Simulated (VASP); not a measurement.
# RbLuS2 (R-3m) in VASP: a series of runs

Runs on RbLuS2. Level: PBEsol. Tasks: single point.

Everything below comes from runs of VASP 6.6.1. Logs are shortened: lines on timing, memory, paths and dates and some standing lists are left out, and cuts for length are marked.

## Step 1: The cell of the first run

It takes space group R-3m (No. 166, trigonal). Conventional cell: a = 3.657 Å, b = 3.657 Å, c = 21.431 Å, α = 90.00°, β = 90.00°, γ = 120.00°. Within 3.9 Å of Rb (site symmetry -3m) lie 6 S at 2.99 Å and 6 Rb at 3.66 Å. Within 3.4 Å of Lu (site symmetry -3m) lie 6 S at 2.56 Å. S (site symmetry 3m) has 3 Lu at 2.56 Å and 3 Rb at 2.99 Å within 3.4 Å.

## Step 2: Single point, PBEsol

INCAR reads:

```
PREC = Accurate ; ENCUT = 520
EDIFF = 1E-7 ; ISMEAR = 0
SIGMA = 0.01 ; LREAL = F
LASPH = T ; NELM = 60
ALGO = Normal ; ISIF = 2
LWAVE = F ; LCHARG = T
GGA = PS ; LELF = T
LVHAR = T ; NBANDS = 31
```

KPOINTS reads:

```
regular mesh
0
Gamma
  6 6 6
```

POSCAR reads:

```
RbLuS2
1.0
    1.8286005444      1.0557430165      7.1435327754
   -1.8286005444      1.0557430165      7.1435327754
    0.0000000000     -2.1114860331      7.1435327754
Rb Lu S
1 1 2
Direct
    0.0000000000      0.0000000000      0.0000000000
    0.5000000000      0.5000000000      0.5000000000
    0.2345921603      0.2345921603      0.2345921603
    0.7654078397      0.7654078397      0.7654078397
```

Potentials or basis: VASP PAW PBE potentials, release 64 (Rb_sv, Lu, S).

Command:

```bash
cat potpaw_PBE.64/Rb_sv/POTCAR potpaw_PBE.64/Lu/POTCAR potpaw_PBE.64/S/POTCAR > POTCAR
mpirun -np 1 vasp_std > vasp.out
```

OUTCAR:

```text
PREC = Accurate
   ENCUT = 520
   EDIFF = 1E-7
   ISMEAR = 0
   LREAL = F
   LASPH = T
   NELM = 60
   ISIF = 2
   GGA = PS

 ion  position               nearest neighbor table
   1  0.000  0.000  0.000-   4 2.99   3 2.99   4 2.99   4 2.99   3 2.99   3 2.99   2 4.15   2 4.15
                             2 4.15   2 4.15   2 4.15   2 4.15
   2  0.500  0.500  0.500-   3 2.56   4 2.56   3 2.56   3 2.56   4 2.56   4 2.56   1 4.15   1 4.15
                             1 4.15   1 4.15   1 4.15   1 4.15
   3  0.235  0.235  0.235-   2 2.56   2 2.56   2 2.56   1 2.99   1 2.99   1 2.99
   4  0.765  0.765  0.765-   2 2.56   2 2.56   2 2.56   1 2.99   1 2.99   1 2.99

  LATTYP: Found a trigonal (rhomboedric) cell.
 ALAT       =     7.4490558986
 COS(alpha) =     0.8794783084

  Lattice vectors:

 A1 = (   1.8286005444,   1.0557430165,   7.1435327754)
 A2 = (  -1.8286005444,   1.0557430165,   7.1435327754)
 A3 = (   0.0000000000,  -2.1114860331,   7.1435327754)

Analysis of symmetry for initial positions (statically):
=====================================================================
 Subroutine PRICEL returns:
 Original cell was already a primitive cell.

 Routine SETGRP: Setting up the symmetry group for a
 trigonal (rhombohedral) supercell.

 Subroutine GETGRP returns: Found 12 space group operations
 (whereof 12 operations were pure point group operations)
 out of a pool of 12 trial point group operations.

The static configuration has the point symmetry D_3d.

Analysis of symmetry for dynamics (positions and initial velocities):
=====================================================================
 Subroutine PRICEL returns:
 Original cell was already a primitive cell.

 Routine SETGRP: Setting up the symmetry group for a
 trigonal (rhombohedral) supercell.

 Subroutine GETGRP returns: Found 12 space group operations
 (whereof 12 operations were pure point group operations)
 out of a pool of 12 trial point group operations.

The dynamic configuration has the point symmetry D_3d.

 Subroutine INISYM returns: Found 12 space group operations
 (whereof 12 operations are pure point group operations),
 and found     1 'primitive' translations

----------------------------------------------------------------------------------------

                                     Primitive cell

  volume of cell :      82.7449

  direct lattice vectors                    reciprocal lattice vectors
     1.828600544  1.055743016  7.143532775     0.273433146  0.157866701  0.046662253
    -1.828600544  1.055743016  7.143532775    -0.273433146  0.157866701  0.046662253
     0.000000000 -2.111486033  7.143532775     0.000000000 -0.315733401  0.046662253

  length of vectors
     7.449055899  7.449055899  7.449055899     0.319162884  0.319162884  0.319162884

  position of ions in fractional coordinates (direct lattice)
     0.000000000  0.000000000  0.000000000
     0.500000000  0.500000000  0.500000000
     0.234592160  0.234592160  0.234592160
     0.765407840  0.765407840  0.765407840

  ion indices of the primitive-cell ions
   primitive index   ion index
                 1           1
                 2           2
                 3           3
                 4           4

----------------------------------------------------------------------------------------

 KPOINTS: regular mesh

Automatic generation of k-mesh.
 Grid dimensions read from file:
 generate k-points for:    6    6    6

 Generating k-lattice:

  Cartesian coordinates                     Fractional coordinates (reciprocal lattice)
     0.045572191  0.026311117  0.007777042     0.166666667  0.000000000  0.000000000
    -0.045572191  0.026311117  0.007777042     0.000000000  0.166666667  0.000000000
     0.000000000 -0.052622234  0.007777042     0.000000000  0.000000000  0.166666667

  Length of vectors
     0.053193814  0.053193814  0.053193814

  Shift w.r.t. Gamma in fractional coordinates (k-lattice)
     0.000000000  0.000000000  0.000000000

 Subroutine IBZKPT returns following result:
 ===========================================

 Found     32 irreducible k-points:

 Following reciprocal coordinates:
            Coordinates               Weight
  0.000000  0.000000  0.000000      1.000000
  0.166667  0.000000  0.000000      6.000000
  0.333333 -0.000000  0.000000      6.000000
  0.500000  0.000000  0.000000      3.000000
  0.166667  0.166667  0.000000      6.000000
  0.333333  0.166667  0.000000     12.000000
[... 16 lines left out ...]
  0.500000  0.500000  0.166667      6.000000
 -0.333333  0.500000  0.166667     12.000000
 [... further k-points ...]
   k-points           NKPTS =     32   k-points in BZ     NKDIM =     32   number of bands    NBANDS=     31
   number of dos      NEDOS =    301   number of ions     NIONS =      4
   total plane-waves  NPLWV = 175616
   dimension x,y,z NGX =    56 NGY =   56 NGZ =   56
   dimension x,y,z NGXF=   112 NGYF=  112 NGZF=  112
   ions per type =               1   1   2
   NGX,Y,Z   is equivalent  to a cutoff of  12.50, 12.50, 12.50 a.u.
   NGXF,Y,Z  is equivalent  to a cutoff of  25.00, 25.00, 25.00 a.u.
 SYSTEM =  unknown system
   PREC   = accura    normal or accurate (medium, high low for compatibility)
   ISTART =      0    job   : 0-new  1-cont  2-samecut
   ICHARG =      2    charge: 1-file 2-atom 10-const
   ISPIN  =      1    spin polarized calculation?
   LNONCOLLINEAR =      F non collinear calculations
   LSORBIT =      F    spin-orbit coupling
   LASPH  =      T    aspherical Exc in radial PAW
   ENCUT  =  520.0 eV  38.22 Ry    6.18 a.u.  13.85 13.85 13.85*2*pi/ulx,y,z
   NELM   =     60;   NELMIN=  2; NELMDL= -5     # of ELM steps
   EDIFF  = 0.1E-06   stopping-criterion for ELM
   LREAL  =      F    real-space projection
   EDIFFG = 0.1E-05   stopping-criterion for IOM
   NSW    =      0    number of steps for IOM
   IBRION =     -1    ionic relax: 0-MD 1-quasi-New 2-CG
   NFREE  =      0    steps in history (QN), initial steepest desc. (CG)
   ISIF   =      2    stress and relaxation
   ISYM   =      2    0-nonsym 1-usesym 2-fastsym
   POTIM  = 0.5000    time-step for ionic-motion
   TEBEG  =    0.0;   TEEND  =   0.0 temperature during run
   PSTRESS=    0.0 pullay stress
   NELECT =      46.0000    total number of electrons
   NUPDOWN=      -1.0000    fix difference up-down
   EMIN   =  10.00;   EMAX   =-10.00  energy-range for DOS
   EFERMI =   0.00;   METHOD = LEGACY
   ISMEAR =     0;   SIGMA  =   0.01  broadening in eV -4-tet -1-fermi 0-gaus
   EFERMI_NEDOS =   21; number of points for ismear=-14 and -15
   IALGO  =     38    algorithm
   IMIX   =      4    mixing-type and parameters
     AMIX     =   0.40;   BMIX     =  1.00
     AMIX_MAG =   1.60;   BMIX_MAG =  1.00
  volume/ion in A,a.u.               =      20.69       139.60
  Fermi-wavevector in a.u.,A,eV,Ry     =   1.346109  2.543778 24.653896  1.812010
  Thomas-Fermi vector in A             =   2.473968
   LORBIT       =      0    0 simple, 1 ext, 2 COOP (PROOUT), +10 PAW based schemes
   GGA     = PS    functional components
   LHFCALC =     F    Hartree Fock is set to
   AEXX    =    0.0000 exact exchange contribution
   IVDW    =     0    specifies the selected vdW correction
   LEPSILON=     F    determine dielectric tensor
   LRPA    =     F    only Hartree local field effects (RPA)
 non-spin polarized calculation
 Gauss-broadening in eV      SIGMA  =   0.01
  energy-cutoff  :      520.00
  volume of cell :       82.74
 maximum number of plane-waves:      2250
   NGX = 27   NGY = 27   NGZ = 27

 number of electron      46.0000006 magnetization

 Free energy of the ion-electron system (eV)
  ---------------------------------------------------
  ext. energy  EPLUGINS =         0.00000000
  ---------------------------------------------------
  free energy    TOTEN  =       -21.37064198 eV

  energy without entropy =      -21.37064198  energy(sigma->0) =      -21.37064198

 E-fermi :   3.5897     XC(G=0): -10.5914

 val. band max:        3.5075346765   @ k =   0.0000   0.0000   0.0000
 cond. band min:       4.7706777775   @ k =   0.5000   0.5000   0.0000
 fundamental gap:      1.2631431010
 Fermi energy:         3.5897436333

 k-point     1 :       0.0000    0.0000    0.0000
  band No.  band energies     occupation
      1     -51.1558      2.00000
      2     -22.4718      2.00000
      3     -22.0141      2.00000
      4     -21.8257      2.00000
      5     -21.8257      2.00000
      6      -9.1866      2.00000
[... 23 lines left out ...]
     30       9.1797      0.00000
     31      10.2006      0.00000

 k-point     2 :       0.1667    0.0000    0.0000
  band No.  band energies     occupation
      1     -51.1531      2.00000
      2     -22.4297      2.00000
      3     -21.9948      2.00000
      4     -21.9079      2.00000
      5     -21.8430      2.00000
      6      -8.9780      2.00000
[... 23 lines left out ...]
     30       9.7444      0.00000
     31      11.2587      0.00000

 k-point     3 :       0.3333   -0.0000    0.0000
  band No.  band energies     occupation
      1     -51.1478      2.00000
      2     -22.3441      2.00000
      3     -22.0680      2.00000
      4     -21.9544      2.00000
      5     -21.8774      2.00000
      6      -8.7292      2.00000
[... 23 lines left out ...]
     30      10.4753      0.00000
     31      11.1395      0.00000

 k-point     4 :       0.5000    0.0000    0.0000
  band No.  band energies     occupation
      1     -51.1451      2.00000
      2     -22.3012      2.00000
      3     -22.1436      2.00000
      4     -21.9349      2.00000
      5     -21.8945      2.00000
      6      -8.8239      2.00000
[... 635 lines left out ...]
     30      11.0271      0.00000
     31      11.1424      0.00000

 k-point    23 :       0.5000    0.5000    0.1667
  band No.  band energies     occupation
      1     -51.1478      2.00000
      2     -22.3439      2.00000
      3     -22.0696      2.00000
      4     -21.9529      2.00000
      5     -21.8774      2.00000
      6      -8.6944      2.00000
[... 23 lines left out ...]
     30      10.7687      0.00000
     31      10.9157      0.00000

 k-point    24 :      -0.3333    0.5000    0.1667
  band No.  band energies     occupation
      1     -51.1451      2.00000
      2     -22.2982      2.00000
      3     -22.1050      2.00000
      4     -21.9420      2.00000
      5     -21.9316      2.00000
      6      -8.4903      2.00000
[... 23 lines left out ...]
     30      10.8748      0.00000
     31      11.2551      0.00000

 [... further k-points ...]

------------------------ aborting loop because EDIFF is reached ----------------------------------------

  FORCE on cell =-STRESS in cart. coord.  units (eV):
  Direction    XX          YY          ZZ          XY          YZ          ZX
  --------------------------------------------------------------------------------------
  -------------------------------------------------------------------------------------
  Total        7.9463521      7.9463521      7.9641354      0.0000000     -0.0000000      0.0000000
  in kB      153.8640058    153.8640058    154.2083406      0.0000000     -0.0000000      0.0000000
  external PRESSURE =     153.9787841 kB  Pullay stress =       0.0000000 kB

 VOLUME and BASIS-vectors are now :
 -----------------------------------------------------------------------------
  energy-cutoff  :      520.00
  volume of cell :       82.74
      direct lattice vectors                 reciprocal lattice vectors
     1.828600544  1.055743016  7.143532775     0.273433146  0.157866701  0.046662253
    -1.828600544  1.055743016  7.143532775    -0.273433146  0.157866701  0.046662253
     0.000000000 -2.111486033  7.143532775     0.000000000 -0.315733401  0.046662253

 POSITION                                       TOTAL-FORCE (eV/Angst)
 -----------------------------------------------------------------------------------
      0.00000      0.00000      0.00000         0.000000     -0.000000     -0.000000
      0.00000     -0.00000     10.71530         0.000000     -0.000000      0.000000
      0.00000     -0.00000      5.02745         0.000000     -0.000000      0.025175
      0.00000     -0.00000     16.40315         0.000000      0.000000     -0.025175
 -----------------------------------------------------------------------------------
    total drift:                               -0.000000     -0.000000      0.000000

  FREE ENERGIE OF THE ION-ELECTRON SYSTEM (eV)
  ---------------------------------------------------
  free  energy   TOTEN  =       -21.3706419844 eV

  energy  without entropy=      -21.3706419844  energy(sigma->0) =      -21.37064198
```

Run time: 2.8 min. Hardware: 1 thread of AMD EPYC 9R45 (Zen 5), shared host; peak memory 0.44 GiB.

Results:

* Free energy: -21.3706 eV
* Pressure: 15.4 GPa
* Largest force: 0.025 eV/Å
* Band gap on the k mesh: 1.26 eV (least direct gap 2.11 eV)

Forces on the atoms (eV/Å):
```
Rb   0.000  0.000  0.000
Lu   0.000  0.000  0.000
S    0.000  0.000  0.025
S    0.000  0.000 -0.025
```

Caveat: the cell stands under pressure; the PAW data sets were made with another functional, which shifts forces and pressure a little; spin-orbit coupling is left out, which moves the levels of the heavy elements. A k mesh can miss the band edges.

## Step 3: Single point, PBEsol

INCAR reads:

```
SYSTEM = RbLuS2
PREC = Accurate
ENCUT = 520
EDIFF = 1E-6
ISMEAR = 0
SIGMA = 0.01
LREAL = .FALSE.
LASPH = .TRUE.
NELM = 60
ALGO = Normal
ISIF = 2
LWAVE = .FALSE.
LCHARG = .TRUE.
GGA = PS
LELF = .TRUE.
LVHAR = .TRUE.
NBANDS = 31
```

KPOINTS reads:

```
regular mesh
0
G
  6 6 6
  0 0 0
```

POSCAR is that of step 2.

Potentials or basis: VASP PAW PBE potentials, release 64 (Rb_sv, Lu, S).

Command:

```bash
cat potpaw_PBE.64/Rb_sv/POTCAR potpaw_PBE.64/Lu/POTCAR potpaw_PBE.64/S/POTCAR > POTCAR
mpirun -np 1 vasp_std > vasp.out
```

Wall time 3.5 min (1 thread of AMD EPYC 9R45 (Zen 5), shared host); peak memory 0.43 GiB.

It converged, with:

| Property | Result |
| --- | --- |
| Free energy | -21.3706 eV |
| Pressure | 15.4 GPa |
| Largest force | 0.026 eV/Å |
| Band gap on the k mesh | 1.26 eV (least direct gap 2.11 eV) |

Forces on the atoms (eV/Å):
```
Rb   0.000  0.000  0.000
Lu   0.000  0.000  0.000
S    0.000  0.000  0.026
S    0.000  0.000 -0.026
```

Levels at points of the mesh, in eV from the valence-band top:
```tsv
k point	band 21	band 22	band 23	band 24	band 25	band 26
(0.00, 0.00, 0.00)	-0.41	0.00	0.00	2.76	3.46	3.46
(0.50, 0.00, 0.00)	-1.98	-1.86	-1.14	1.98	3.64	6.16
(0.50, 0.50, 0.00)	-2.20	-1.05	-0.84	1.26	5.10	5.83
(0.50, 0.50, 0.50)	-1.54	-0.22	-0.22	3.58	3.58	3.65
```

Caveat: the cell stands under pressure; the PAW data sets were made with another functional, which shifts forces and pressure a little; spin-orbit coupling is left out, which moves the levels of the heavy elements. PBEsol gaps usually lie below the measured ones, often by a third to a half.

## Step 4: Single point, PBEsol

This run uses another cell than the first one, of 21.78 Å³/atom.

INCAR reads:

```
SYSTEM = RbLuS2
PREC     = Accurate       ! precision mode
ENCUT    = 520            ! plane-wave cutoff, eV
EDIFF    = 1E-6           ! SCF threshold, eV
ISMEAR   = 0              ! smearing method
SIGMA    = 0.01           ! smearing width, eV
LREAL    = .False.        ! projectors in reciprocal space
LASPH    = .True.         ! aspherical terms in the spheres
NELM     = 60             ! most SCF steps
ALGO     = Normal         ! electronic algorithm
ISIF     = 2              ! what is computed and relaxed
LWAVE    = .False.        ! write WAVECAR
LCHARG   = .False.        ! write CHGCAR
GGA      = PS             ! functional
NBANDS   = 31             ! bands
```

KPOINTS reads:

```
regular mesh
0
Gamma
  6 6 6
  0 0 0
```

POSCAR reads:

```
RbLuS2
1.0
    1.8656595134      1.0771390223      7.2248744539
   -1.8656595134      1.0771390223      7.2248744539
    0.0000000000     -2.1542780445      7.2248744539
Rb Lu S
1 1 2
Direct
    0.0000000000      0.0000000000      0.0000000000
    0.5000000000      0.5000000000      0.5000000000
    0.2335963840      0.2335963840      0.2335963840
    0.7664036160      0.7664036160      0.7664036160
```

Command:

```bash
cat potpaw_PBE.64/Rb_sv/POTCAR potpaw_PBE.64/Lu/POTCAR potpaw_PBE.64/S/POTCAR > POTCAR
mpirun -np 1 vasp_std > vasp.out
```

Wall time 3.2 min (1 thread of AMD EPYC 9R45 (Zen 5), shared host); peak memory 0.41 GiB.

It converged, with:

```yaml
Free_energy: -21.7185 eV
Pressure: 10.3 GPa
Largest_force: 0.026 eV/Å
Band_gap_on_the_k_mesh: 1.51 eV (least direct gap 2.36 eV)
```

Forces on the atoms (eV/Å):
```
Rb   0.000  0.000  0.000
Lu   0.000  0.000  0.000
S    0.000  0.000  0.026
S    0.000  0.000 -0.026
```

Levels at points of the mesh, in eV from the valence-band top:
```tsv
k point	band 21	band 22	band 23	band 24	band 25	band 26
(0.00, 0.00, 0.00)	-0.37	0.00	0.00	2.95	3.52	3.52
(0.50, 0.00, 0.00)	-1.82	-1.71	-1.09	2.18	3.82	5.89
(0.50, 0.50, 0.00)	-2.04	-0.99	-0.84	1.51	5.04	5.81
(0.50, 0.50, 0.50)	-1.43	-0.19	-0.19	3.63	3.63	3.72
```

Caveat: the cell stands under pressure; the PAW data sets were made with another functional, which shifts forces and pressure a little; spin-orbit coupling is left out, which moves the levels of the heavy elements. A k mesh can miss the band edges.
